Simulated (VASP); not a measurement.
# Si31Te (a cell with a defect) in VASP: settings compared

The runs below take Si31Te (a cell with a defect) through single point, with PBE, LDA.

All numbers are computed with VASP 6.6.1; they aren't measurements. Logs are shortened: lines on timing, memory, paths and dates and some standing lists are left out, and cuts for length are marked.

**1. The cell of the first run**

The cell holds a defect, 32 atoms: a = 9.474 Å, b = 9.474 Å, c = 9.474 Å, α = 109.47°, β = 109.47°, γ = 109.47°.

**2. Single point, PBE**

INCAR reads:

```
SYSTEM = Si31Te
PREC = Accurate ; ENCUT = 400
EDIFF = 1E-6 ; ISMEAR = 0
SIGMA = 0.01 ; LREAL = Auto
LASPH = .True. ; NELM = 120
ALGO = Normal ; ISIF = 2
LWAVE = .False. ; LCHARG = .False.
GGA = PE ; NELECT = 128.0
NBANDS = 87 ; GGA_COMPAT = .False.
```

KPOINTS reads:

```
Automatic mesh
0
Gamma
  1 1 1
  0.25 0.25 0.25
```

POSCAR reads:

```
Si31Te
1.0
   -5.4697269700      5.4697269700      5.4697269700
    5.4697269700     -5.4697269700      5.4697269700
    5.4697269700      5.4697269700     -5.4697269700
Si Te
31 1
Direct
    0.0012849837      0.0013980761      0.2531271357
    0.0012400572      0.2530324433      0.0012918742
   -0.0001322792      0.5006832139      0.7524365531
   -0.0001565543      0.7523282577      0.5005934019
    0.2529370972      0.0012805377      0.0013000753
    0.2488055209      0.2488586894      0.7481909014
    0.2232168369      0.5006188332      0.5006397344
    0.2488115670      0.7482011155      0.2489369977
    0.5005815775      0.0000028387      0.7524562510
    0.5005647636      0.2232988549      0.5005861820
    0.5005161590      0.5006119381      0.2233111786
    0.5005379044      0.7523359487     -0.0000675495
    0.7522508438     -0.0000870565      0.5006342287
    0.7481145704      0.2488492399      0.2489120252
    0.7522642762      0.5006166979     -0.0000598782
    0.7778658203      0.7779695964      0.7779866749
    0.0005366928      0.0006156644      0.5006455786
   -0.0055697045      0.2452168466      0.2451766886
    0.0005456839      0.5006303734      0.0006815720
    0.0066175175      0.7512761846      0.7512528103
    0.2450664076     -0.0055166378      0.2451569497
    0.2451050711      0.2451611192     -0.0054780581
    0.2498564971      0.5005878026      0.7560771103
    0.2499598872      0.7561269352      0.5007014531
    0.5005245328      0.0006003382      0.0006643410
    0.5005320370      0.2499565316      0.7560297767
    0.5005283881      0.7560695135      0.2499612356
    0.7511850419      0.0067377216      0.7513011151
    0.7560566621      0.2500020128      0.5006870428
    0.7559657080      0.5005616907      0.2499814185
    0.7512468244      0.7513130038      0.0068066459
    0.5005448947      0.5006743287      0.5006599321
```

Potentials or basis: VASP PAW PBE potentials, release 64 (Si, Te).

The run is started by

```
$ cat potpaw_PBE.64/Si/POTCAR potpaw_PBE.64/Te/POTCAR > POTCAR
$ mpirun -np 1 vasp_std > vasp.out
```

OUTCAR:

```text
SYSTEM = Si31Te
   PREC = Accurate
   ENCUT = 400
   EDIFF = 1E-6
   ISMEAR = 0
   LREAL = Auto
   LASPH = .True.
   NELM = 120
   ISIF = 2
   GGA = PE
   NELECT = 128.0

 ion  position               nearest neighbor table
   1  0.001  0.001  0.253-  17 2.35  31 2.36  21 2.36  18 2.36
   2  0.001  0.253  0.001-  19 2.35  28 2.36  22 2.36  18 2.36
   3  1.000  0.501  0.752-  19 2.35  23 2.36  20 2.36  29 2.36
   4  1.000  0.752  0.501-  17 2.35  24 2.36  20 2.36  30 2.36
   5  0.253  0.001  0.001-  25 2.35  20 2.36  21 2.36  22 2.36
   6  0.249  0.249  0.748-  17 2.35  22 2.36  26 2.36  23 2.36
[... 24 lines left out ...]
  31  0.751  0.751  0.007-  16 2.35   1 2.36  15 2.36  12 2.36
  32  0.501  0.501  0.501-   7 2.63  16 2.63  11 2.63  10 2.63

  LATTYP: Found a body centered cubic cell.
 ALAT       =    10.9394539400

  Lattice vectors:

 A1 = (  -5.4697269700,   5.4697269700,   5.4697269700)
 A2 = (   5.4697269700,  -5.4697269700,   5.4697269700)
 A3 = (   5.4697269700,   5.4697269700,  -5.4697269700)

Analysis of symmetry for initial positions (statically):
=====================================================================
 Subroutine PRICEL returns:
 Original cell was already a primitive cell.

 Routine SETGRP: Setting up the symmetry group for a
 body centered cubic supercell.

 Subroutine GETGRP returns: Found  1 space group operations
 (whereof  1 operations were pure point group operations)
 out of a pool of 48 trial point group operations.

The static configuration has the point symmetry C_1 .

Analysis of symmetry for dynamics (positions and initial velocities):
=====================================================================
 Subroutine PRICEL returns:
 Original cell was already a primitive cell.

 Routine SETGRP: Setting up the symmetry group for a
 body centered cubic supercell.

 Subroutine GETGRP returns: Found  1 space group operations
 (whereof  1 operations were pure point group operations)
 out of a pool of 48 trial point group operations.

The dynamic configuration has the point symmetry C_1 .

 Subroutine INISYM returns: Found  1 space group operations
 (whereof  1 operations are pure point group operations),
 and found     1 'primitive' translations

----------------------------------------------------------------------------------------

                                     Primitive cell

  volume of cell :     654.5713

  direct lattice vectors                    reciprocal lattice vectors
    -5.469726970  5.469726970  5.469726970     0.000000000  0.091412241  0.091412241
     5.469726970 -5.469726970  5.469726970     0.091412241  0.000000000  0.091412241
     5.469726970  5.469726970 -5.469726970     0.091412241  0.091412241  0.000000000

  length of vectors
     9.473845016  9.473845016  9.473845016     0.129276431  0.129276431  0.129276431

  position of ions in fractional coordinates (direct lattice)
     0.001284984  0.001398076  0.253127136
     0.001240057  0.253032443  0.001291874
     0.999867721  0.500683214  0.752436553
     0.999843446  0.752328258  0.500593402
     0.252937097  0.001280538  0.001300075
     0.248805521  0.248858689  0.748190901
[... 24 lines left out ...]
     0.751246824  0.751313004  0.006806646
     0.500544895  0.500674329  0.500659932

  ion indices of the primitive-cell ions
   primitive index   ion index
                 1           1
                 2           2
                 3           3
                 4           4
                 5           5
                 6           6
[... 24 lines left out ...]
                31          31
                32          32

----------------------------------------------------------------------------------------

 KPOINTS: Automatic mesh

Automatic generation of k-mesh.
 Grid dimensions read from file:
 generate k-points for:    1    1    1

 Generating k-lattice:

  Cartesian coordinates                     Fractional coordinates (reciprocal lattice)
     0.000000000  0.091412241  0.091412241     1.000000000  0.000000000  0.000000000
     0.091412241  0.000000000  0.091412241     0.000000000  1.000000000  0.000000000
     0.091412241  0.091412241  0.000000000     0.000000000  0.000000000  1.000000000

  Length of vectors
     0.129276431  0.129276431  0.129276431

  Shift w.r.t. Gamma in fractional coordinates (k-lattice)
     0.250000000  0.250000000  0.250000000

 Subroutine IBZKPT returns following result:
 ===========================================

 Found      1 irreducible k-points:

 Following reciprocal coordinates:
            Coordinates               Weight
  0.250000  0.250000  0.250000      2.000000
   k-points           NKPTS =      1   k-points in BZ     NKDIM =      1   number of bands    NBANDS=     87
   number of dos      NEDOS =    301   number of ions     NIONS =     32
   total plane-waves  NPLWV = 262144
   dimension x,y,z NGX =    64 NGY =   64 NGZ =   64
   dimension x,y,z NGXF=   128 NGYF=  128 NGZF=  128
   ions per type =              31   1
   NGX,Y,Z   is equivalent  to a cutoff of  11.23, 11.23, 11.23 a.u.
   NGXF,Y,Z  is equivalent  to a cutoff of  22.46, 22.46, 22.46 a.u.
 SYSTEM =  Si31Te
   PREC   = accura    normal or accurate (medium, high low for compatibility)
   ISTART =      0    job   : 0-new  1-cont  2-samecut
   ICHARG =      2    charge: 1-file 2-atom 10-const
   ISPIN  =      1    spin polarized calculation?
   LNONCOLLINEAR =      F non collinear calculations
   LSORBIT =      F    spin-orbit coupling
   LASPH  =      T    aspherical Exc in radial PAW
   ENCUT  =  400.0 eV  29.40 Ry    5.42 a.u.  15.45 15.45 15.45*2*pi/ulx,y,z
   NELM   =    120;   NELMIN=  2; NELMDL= -5     # of ELM steps
   EDIFF  = 0.1E-05   stopping-criterion for ELM
   LREAL  =      T    real-space projection
   EDIFFG = 0.1E-04   stopping-criterion for IOM
   NSW    =      0    number of steps for IOM
   IBRION =     -1    ionic relax: 0-MD 1-quasi-New 2-CG
   NFREE  =      0    steps in history (QN), initial steepest desc. (CG)
   ISIF   =      2    stress and relaxation
   ISYM   =      2    0-nonsym 1-usesym 2-fastsym
   POTIM  = 0.5000    time-step for ionic-motion
   TEBEG  =    0.0;   TEEND  =   0.0 temperature during run
   PSTRESS=    0.0 pullay stress
   NELECT =     128.0000    total number of electrons
   NUPDOWN=      -1.0000    fix difference up-down
   EMIN   =  10.00;   EMAX   =-10.00  energy-range for DOS
   EFERMI =   0.00;   METHOD = LEGACY
   ISMEAR =     0;   SIGMA  =   0.01  broadening in eV -4-tet -1-fermi 0-gaus
   EFERMI_NEDOS =   21; number of points for ismear=-14 and -15
   IALGO  =     38    algorithm
   IMIX   =      4    mixing-type and parameters
     AMIX     =   0.40;   BMIX     =  1.00
     AMIX_MAG =   1.60;   BMIX_MAG =  1.00
  volume/ion in A,a.u.               =      20.46       138.04
  Fermi-wavevector in a.u.,A,eV,Ry     =   0.950224  1.795662 12.285041  0.902925
  Thomas-Fermi vector in A             =   2.078580
   LORBIT       =      0    0 simple, 1 ext, 2 COOP (PROOUT), +10 PAW based schemes
   GGA     = PE    functional components
   LHFCALC =     F    Hartree Fock is set to
   AEXX    =    0.0000 exact exchange contribution
   IVDW    =     0    specifies the selected vdW correction
   LEPSILON=     F    determine dielectric tensor
   LRPA    =     F    only Hartree local field effects (RPA)
 non-spin polarized calculation
 Gauss-broadening in eV      SIGMA  =   0.01
  energy-cutoff  :      400.00
  volume of cell :      654.57
 maximum number of plane-waves:     11872
 NGX is ok and might be reduce to    64
   NGX = 31   NGY = 31   NGZ = 31

 number of electron     127.9999992 magnetization

 Free energy of the ion-electron system (eV)
  ---------------------------------------------------
  ext. energy  EPLUGINS =         0.00000000
  ---------------------------------------------------
  free energy    TOTEN  =      -179.84788075 eV

  energy without entropy =     -179.84788075  energy(sigma->0) =     -179.84788075

 E-fermi :   5.1715     XC(G=0):  -9.3074

 val. band max:        5.1220414333   @ k =   0.2500   0.2500   0.2500
 cond. band min:       6.5907799053   @ k =   0.2500   0.2500   0.2500
 fundamental gap:      1.4687384720
 Fermi energy:         5.1715337028

 k-point     1 :       0.2500    0.2500    0.2500
  band No.  band energies     occupation
      1      -7.1504      2.00000
      2      -5.2016      2.00000
      3      -5.2015      2.00000
      4      -5.2012      2.00000
      5      -4.5247      2.00000
      6      -3.4970      2.00000
[... 68 lines left out ...]
     75       7.5647      0.00000
     76       7.5648      0.00000
 [bands above 76 left out]

------------------------ aborting loop because EDIFF is reached ----------------------------------------

  FORCE on cell =-STRESS in cart. coord.  units (eV):
  Direction    XX          YY          ZZ          XY          YZ          ZX
  --------------------------------------------------------------------------------------
  -------------------------------------------------------------------------------------
  Total      -11.0687913    -11.0686449    -11.0680240     -0.0007095      0.0018512      0.0006161
  in kB      -27.0927971    -27.0924388    -27.0909190     -0.0017366      0.0045312      0.0015081
  external PRESSURE =     -27.0920516 kB  Pullay stress =       0.0000000 kB

 VOLUME and BASIS-vectors are now :
 -----------------------------------------------------------------------------
  energy-cutoff  :      400.00
  volume of cell :      654.57
      direct lattice vectors                 reciprocal lattice vectors
    -5.469726970  5.469726970  5.469726970     0.000000000  0.091412241  0.091412241
     5.469726970 -5.469726970  5.469726970     0.091412241  0.000000000  0.091412241
     5.469726970  5.469726970 -5.469726970     0.091412241  0.091412241  0.000000000

 POSITION                                       TOTAL-FORCE (eV/Angst)
 -----------------------------------------------------------------------------------
      1.38515      1.38392     -1.36986        -0.002066     -0.002107     -0.003023
      1.38430     -1.37017      1.38373         0.001932     -0.000665     -0.000338
      1.38522      6.84603      4.09198        -0.001695      0.002149     -0.000614
      1.38427      4.09195      6.84579         0.001069      0.000821      0.001709
     -1.36938      1.38360      1.38339        -0.000373     -0.000165     -0.000055
      4.09269      4.09211     -1.37031         0.000252     -0.001095     -0.000849
[... 24 lines left out ...]
      0.03759      0.03687      8.18136        -0.000099     -0.001800      0.001321
      2.73918      2.73777      2.73792        -0.007325     -0.001576     -0.004949
 -----------------------------------------------------------------------------------
    total drift:                               -0.003389     -0.004555     -0.003563

  FREE ENERGIE OF THE ION-ELECTRON SYSTEM (eV)
  ---------------------------------------------------
  free  energy   TOTEN  =      -179.8478807539 eV

  energy  without entropy=     -179.8478807539  energy(sigma->0) =     -179.84788075
```

It took 1.9 min on 1 thread of Intel Xeon 8481C, shared host; peak memory 0.53 GiB.

Results:

```
Free energy   : -179.8479 eV
Largest force : 0.009 eV/Å
```

Forces in eV/Å, atoms in the order of the input:
```
Si  -0.002 -0.002 -0.003
Si   0.002 -0.001  0.000
Si  -0.002  0.002 -0.001
Si   0.001  0.001  0.002
Si   0.000  0.000  0.000
Si   0.000 -0.001 -0.001
Si   0.005 -0.004 -0.002
Si  -0.002 -0.001  0.000
Si  -0.001  0.000 -0.001
Si  -0.002  0.001 -0.004
Si  -0.003 -0.001  0.005
Si   0.000  0.000  0.001
Si   0.000  0.002  0.003
Si   0.001 -0.002 -0.001
Si   0.000  0.002 -0.001
Si   0.003  0.004  0.002
Si   0.001  0.000  0.000
Si  -0.002  0.002  0.001
Si   0.001  0.000  0.002
Si   0.001  0.000  0.000
Si   0.003  0.002  0.003
Si   0.001  0.001  0.001
Si   0.001  0.000  0.001
Si   0.000 -0.001 -0.004
Si   0.001  0.001  0.002
Si   0.002  0.001  0.002
Si   0.000  0.001 -0.001
Si  -0.001  0.001 -0.001
Si   0.000 -0.001 -0.002
Si   0.001 -0.004  0.002
Si   0.000 -0.002  0.001
Te  -0.007 -0.002 -0.005
```

Caveat: the k points lie up to 0.81 Å⁻¹ apart, too coarse for converged energies, forces and pressures; the cell carries a net charge on a neutralising background, which shifts energy and pressure; the cell is charged against a uniform background, so pressure and absolute levels hang on convention; spin-orbit coupling is left out, which moves the levels of the heavy elements.

(Part 1 of 2 ends here.)
